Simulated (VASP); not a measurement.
Input of a VASP 6.6.1 run:

File INCAR:

```
ALGO = Normal
EDIFF = 1E-8
ENCUT = 600
IBRION = 6
ISIF = 3
ISMEAR = -1
LASPH = True
LCHARG = False
LMIXTAU = True
LREAL = False
LWAVE = False
METAGGA = R2SCAN
NELM = 100
NFREE = 2
NSW = 1
POTIM = 0.015
PREC = Accurate
SIGMA = 0.05
```

The input KPOINTS:

```
k-points
0
Gamma
  8 8 8
```

POSCAR

```
Pb
1.0
    0.0000000000      2.4750200000      2.4750200000
    2.4750200000      0.0000000000      2.4750200000
    2.4750200000      2.4750200000      0.0000000000
Pb
1
Direct
    0.0000000000      0.0000000000      0.0000000000
```

Potentials or basis: VASP PAW PBE potentials, release 64 (Pb_d).

Command:

```bash
$ cat potpaw_PBE.64/Pb_d/POTCAR > POTCAR
$ mpirun -np 1 vasp_std > vasp.out
```

**Question.** Estimate the elastic constants C11, C12, C44.

**Answer.** 66, 46, 25 GPa.

**Question.** What does it give for the Voigt bulk modulus?

**Answer.** 53 GPa.

Clamped-ion elastic tensor (GPa):
```
66 46 46  0  0  0
46 66 46  0  0  0
46 46 66  0  0  0
 0  0  0 25  0  0
 0  0  0  0 25  0
 0  0  0  0  0 25
```

Note on the elastic constants: the cell is under a pressure of 1.5 GPa, the mean of the first three numbers on the first "in kB" line of OUTCAR. With IBRION = 6, VASP's tables follow a convention in which the nine constants of the upper-left block (C11, C12, …, C33) lack the cell's pressure, while stability, moduli and sound speeds follow from the slopes of stress against strain, which include it. So 1.5 GPa was added to those nine, and the others, such as C44, are unchanged. That makes C11 66 GPa in place of 65, and the Voigt bulk modulus 53 GPa in place of 51.

Caveat: the cell is under stress, which shifts elastic constants; the PAW data sets were made with another functional, which shifts forces and pressure a little.

Run time: the r2SCAN elastic-constant run behind this needed 31 min of wall time on one MPI rank of AMD EPYC 9R45 (Zen 5). The host was shared with other jobs, which can slow a run.
